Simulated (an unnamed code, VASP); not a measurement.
# AlCo: VASP beside the unnamed code, part 2 of 2

One calculation is typed for both programs; each brings its own data sets. How far apart do they land? The cell is taken from a series of runs on this material, whose earlier steps may have relaxed, scaled, displaced or heated it; both programs get it as it stands.

VASP 6.6.1 and the unnamed code.

So far: Starting point; VASP: zone-centre phonons, PBEsol.

### 3. The unnamed code: zone-centre phonons, PBEsol

Level of this step: the unnamed code beside VASP: Kohn-Sham DFT, plane waves, PBEsol (unnamed code).

The unnamed code runs on its PAW soft_1 files.

The same cell, functional, mesh and smearing now go to the unnamed code, which takes its cutoff from its data sets.

The input, input.yaml:

```yaml
crystal:
  lattice:
    - [2.7794693527, -0.0419266931, 0.0]
    - [-0.0419266931, 2.7794693527, 0.0]
    - [0.0, 0.0, 2.8702544565]
  atoms:
    - { symbol: Al, position: [0.0, 0.0, 0.0] }
    - { symbol: Co, position: [0.5, 0.5, 0.5] }
kpoints:
  mp_grid: { grid: [16, 16, 16] }
hamiltonian:
  xc: pbesol
  pseudopotentials: { kind: paw, paw: { folder: soft_1 }, xc_functional: pbe }
scf:
  occupations: { method: methfessel_paxton, width: 0.2 }
output:
  eigenvalues: true
phonons:
  method: dfpt
```

Command:

```bash
$ dft run input.yaml --threads 4 --pin off --max-ram 10240MiB --backend cpu --events-out ev --progress --plain --runs-dir out
```

Numbers of over 12 decimals in the logs are rounded to 6 here.

Log:

```text
zone centre: on kpoints.mp_grid the ground state, and the responses unless they are solved on pairs of k-points, stand on 1170 of the mesh's 4096 k-points, reduced under 4 symmetry operations, with k and −k counted as one. Each operation leaves every solved displacement unchanged or reverses it
Engine: dft, aarch64-unknown-linux-gnu
Pseudopotentials: kind: paw
Pseudopotential: Al, paw, valence charge 3, recommended cutoff 420 eV (normal), soft_1/Al.paw
Pseudopotential: Co, paw, valence charge 17, recommended cutoff 420 eV (normal), soft_1/Co.paw
Functional definition: PBEsol
  exchange = pbesol_x
  correlation = pbesol_c
Crystal: 2 atoms, lattice volume = 22.169 Å³
Basis set: ecut = 420 eV, 449 PW (Γ), exchange–correlation on 40×40×40 points (8 copies of the dense FFT grid, shifted against one another)
Bands: 14, of which v1, the nominal top of the filled ones, is band 10 counted from 1 (9 counted from 0)
Symmetry: 8 space group operations
k-points: 1170 of 4096 (irreducible under 4 space group operations)
Non-local potential: Al, projectors of the file, l = 0: 2, l = 1: 2, l = 2: 1
Non-local potential: Co, projectors of the file, l = 0: 3, l = 1: 2, l = 2: 3, l = 3: 1
PAW form: soft (Blöchl's): semilocal exchange-correlation on the pseudo side does not see the compensation charge
PAW frozen core: Al, regenerated for the run's functional, and the local potential with it (the file was generated under x = pbe(κ = 0.804, μ = 0.219515), c = pbe(β = 0.066725))
PAW frozen core: Co, regenerated for the run's functional, and the local potential with it (the file was generated under x = pbe(κ = 0.804, μ = 0.219515), c = pbe(β = 0.066725))
PAW one-centre angular grid: Al, 110 points (default); XC on 64 Gauss nodes
PAW one-centre angular grid: Co, 590 points (default); XC on 64 Gauss nodes
Initial density: superposition of atomic densities (chi_scale 0.1, normalization cell, long waves kept (reshape's long-wave potential 0.00 eV rms))
Initial wavefunctions: pseudopotential atomic-orbital guess
Functional: x = pbesol(κ = 0.804, μ = 0.123457), c = pbesol(β = 0.046)
SCF iter   1: F=—  HF=-5618.967823 eV  |F-HF|=—  |Δ(HF+E_count)|=         —  Δρ=6.85e-2  dr2=8.88e-1  ethr=3.10e-3  ⟨swp⟩=4.1  Hψ=74423  notcnv=0
preconditioner: auto → none  [metal: Δε(μ)=0.001 eV  Ē_g=8.791 eV  σ=0.200 eV  W_gap=0.00  n_scr=6 (ndim 8)  ℏωp=27.3 eV  f_vac=0.000  D(μ)=0.86/eV (n_scr^D=6)  sad-step TF]
SCF iter   2: F=—  HF=-5618.955068 eV  |F-HF|=—  |Δ(HF+E_count)|=   1.28e-2  S|Δr|=    0.00e0  Δρ=7.52e-2  dr2=1.10e0  ethr=3.10e-3  ⟨swp⟩=1.0  Hψ=25740  notcnv=0
SCF iter   3: F=—  HF=-5618.765500 eV  |F-HF|=—  |Δ(HF+E_count)|=   1.90e-1  S|Δr|=    0.00e0  Δρ=1.38e-2  dr2=3.50e-2  ethr=3.10e-3  ⟨swp⟩=2.1  Hψ=21992  notcnv=0
SCF iter   4: F=—  HF=-5618.758659 eV  |F-HF|=—  |Δ(HF+E_count)|=   6.84e-3  S|Δr|=    0.00e0  Δρ=3.47e-3  dr2=1.96e-3  ethr=1.75e-4  ⟨swp⟩=1.1  Hψ=25119  notcnv=0  defer=18
SCF iter   5: F=—  HF=-5618.758232 eV  |F-HF|=—  |Δ(HF+E_count)|=   4.27e-4  S|Δr|=    0.00e0  Δρ=3.15e-4  dr2=1.25e-5  ethr=9.80e-6  ⟨swp⟩=2.0  Hψ=20607  notcnv=0  defer=18
SCF iter   6: F=—  HF=-5618.758227 eV  |F-HF|=—  |Δ(HF+E_count)|=   5.27e-6  S|Δr|=    0.00e0  Δρ=4.48e-5  dr2=2.29e-7  ethr=6.27e-8  ⟨swp⟩=2.4  Hψ=26365  notcnv=0  defer=18
SCF iter   7: F=—  HF=-5618.758222 eV  |F-HF|=—  |Δ(HF+E_count)|=   4.74e-6  S|Δr|=    0.00e0  Δρ=4.53e-6  dr2=1.65e-9  ethr=1.15e-9  ⟨swp⟩=2.1  Hψ=25864  notcnv=0  defer=18
SCF iter   8: F=—  HF=-5618.758222 eV  |F-HF|=—  |Δ(HF+E_count)|=   1.74e-9  S|Δr|=    0.00e0  Δρ=7.94e-7  dr2=8.12e-11  ethr=8.23e-12  ⟨swp⟩=2.4  Hψ=25948  notcnv=0  defer=18
SCF iter   9: F=-5618.758222 eV  HF=-5618.758222 eV  |F-HF|=1.82e-12  |Δ(HF+E_count)|=  2.27e-11  S|Δr|=    0.00e0  Δρ=1.18e-7  dr2=2.06e-12  ethr=1.00e-12  ⟨swp⟩=5.1  Hψ=68510  notcnv=0
SCF 1 converged in 9 iterations: F = -5618.758222 eV  dr2 = 2.06e-12
  greatest PAW one-centre occupation: 1.001 electrons in one spin orbital (limit 2), on the Co atom at site 1 (counted from 0), in its partial waves of l = 1
DFPT response loops at Γ: preconditioner auto → Kerker (q_TF=auto, 2.682 Å⁻¹) (partly filled bands, converged f_vac=0.000); β = 1.00, the filter's whole step (`scf.mixing.beta` (0.50) is not read by the response loops under this deck's `scf.mixing.preconditioner`; to damp them name `kerker` or `kerker_dos`, under which they read `scf.mixing.beta`, and type it under 1.00, their step now; both keys bind the ground state too); Broyden in place of MSR1
SCF converged after 9 iterations
Stability not checked: this state was not tested for a lower state beside it, because cold or Methfessel-Paxton smearing, or corrected tetrahedra, fill the levels in a way that the test cannot read (fill_not_monotonic; see scf.lower_state_search)
Free energy (F): -5618.758222 eV
Harris-Foulkes:  -5618.758222 eV  (|F-HF|=1.82e-12)
Internal energy: -5618.757980 eV  (E = F + TS)
E sigma→0 (E₀):  -5618.758162 eV
Entropy (-TS):   -0.000243 eV (-0.121 meV/atom)
Fermi energy:    15.069070 eV
Step filling:    the computed levels leave a gap of 0.0024 eV = 0.0 smearing widths at the electron count; against every level under it full and every level over it empty, smearing changes F+E_penalty+E_count by -0.511 meV and its σ→0 estimate by -0.450 meV
--- Per-component energies (eV) ---
  E_band       = -272.144261
  E_kinetic    = 323.796733
  E_local      = -3440.552375  (includes V_loc(G=0)·N_el)
  E_nonlocal   = 450.396853
  E_hartree    = 1556.259351
  E_xc         = -132.030732
  E_vxc        = -151.598023  (∫ρ·V_xc dr)
  E_paw        = -2000.704950  (= ΣΔE_a)
  E_vpaw       = -566.706185  (= ΣTr[D̂ρ^β])
  E_aug_tail   = -0.000017  (compensation charges beyond the density's cutoff)
  E_ewald      = -2376.130401
  E_core_change = 0.207559  (= ΣΔE_core)
  E_smearing   = -0.000243  (= −TS)
  E_closure    = 0.000000  (closes the sum)
  Σ components = -5618.758222   (vs F -5618.758222, Δ=0.00e0)
--- Band table (eV; the first three rows and the last of 1170) ---
  k-point 0: bands = [... 6 lower, 11.9330, 14.1499, 14.2436, 14.3142, 20.4655, 21.5922, 21.7531, 23.8534]
  k-point 1: bands = [... 6 lower, 11.9528, 14.1116, 14.2074, 14.3180, 19.8195, 21.6949, 21.8523, 24.0928]
  k-point 2: bands = [... 6 lower, 12.0099, 14.0062, 14.1074, 14.3289, 18.5932, 21.9945, 22.1417, 24.0407]
  k-point 1169: bands = [... 6 lower, 11.0159, 14.8208, 14.9407, 17.2436, 17.3143, 17.7247, 19.6823, 20.4122]
--- Phonons (Γ-DFPT): 4 representative perturbations + reference, on 1170 of 4096 k-points (Σ response iterations 12) ---
  k mesh reduced under 4 symmetry operations, with k and −k counted as one. Each operation leaves every solved displacement unchanged or reverses it
  ASR residual: 4.554e-5 → 0.000e0 eV/Å²; symmetrization residual: 2.244e-6 eV/Å²
  ASR residual per site (eV/Å²): 1.15e-5 4.55e-5
  Γ frequencies (cm⁻¹): 0.00 0.00 0.00 324.85 350.57 367.92
  non-analytic LO–TO correction: not included (Born effective charges unavailable; polar crystals: no LO–TO splitting at Γ)
```

Wall time 36 s (4 threads of Arm Neoverse V1, shared host); peak memory 1.3 GiB.

### 4. Differences

Known differences besides the potentials themselves: the data sets hold 20 valence electrons in the unnamed code (on its PAW soft_1 files) and 12 in VASP; the cutoff is 420 eV in the unnamed code and 600 eV in VASP; the unnamed code makes its cores anew for this functional, VASP keeps those of its PBE data sets. Total energies have different zeros and are not compared.

Both answers:

```csv
quantity,unnamed code,VASP,difference
optical mode 1 (cm⁻¹),324.9,326.0,-0.36 %
optical mode 2 (cm⁻¹),350.6,352.1,-0.44 %
optical mode 3 (cm⁻¹),367.9,369.3,-0.37 %
```

Modes are paired by rising frequency, not by their patterns, so a pair may set unlike modes beside each other; they are those without the splitting of longitudinal modes.

### 5. Summary of results

| Property | Result |
| --- | --- |
| r.m.s. difference of the optical zone-centre modes, each program's sorted by frequency (zone-centre phonons, PBEsol) | 1.4 cm⁻¹ |

What this shows: The r.m.s. difference of the optical zone-centre modes, each program's sorted by frequency is 1.4 cm⁻¹ (zone-centre phonons, PBEsol). The data sets hold unlike numbers of valence electrons (20 in the unnamed code and 12 in VASP), so part of the differences may come from the potentials. Such differences can come from data sets, numerical settings and the points named under the comparisons, not from the functional's error against experiment.

[Lines on the potential files, build, host, timing and source positions are cut from VASP's logs without a mark.]

[Logs are printed without paths, hosts, clocks, repeated set-up lines and the standing remarks that a program may print on its own settings, such as how far it seeks lower states.]

[Hosts, paths, dates, database ids (printed as entryN), source tags and the programs' standing remarks are cut or masked in the printed files.]

[VASP runs that did not converge can be left out without a line of their own.]
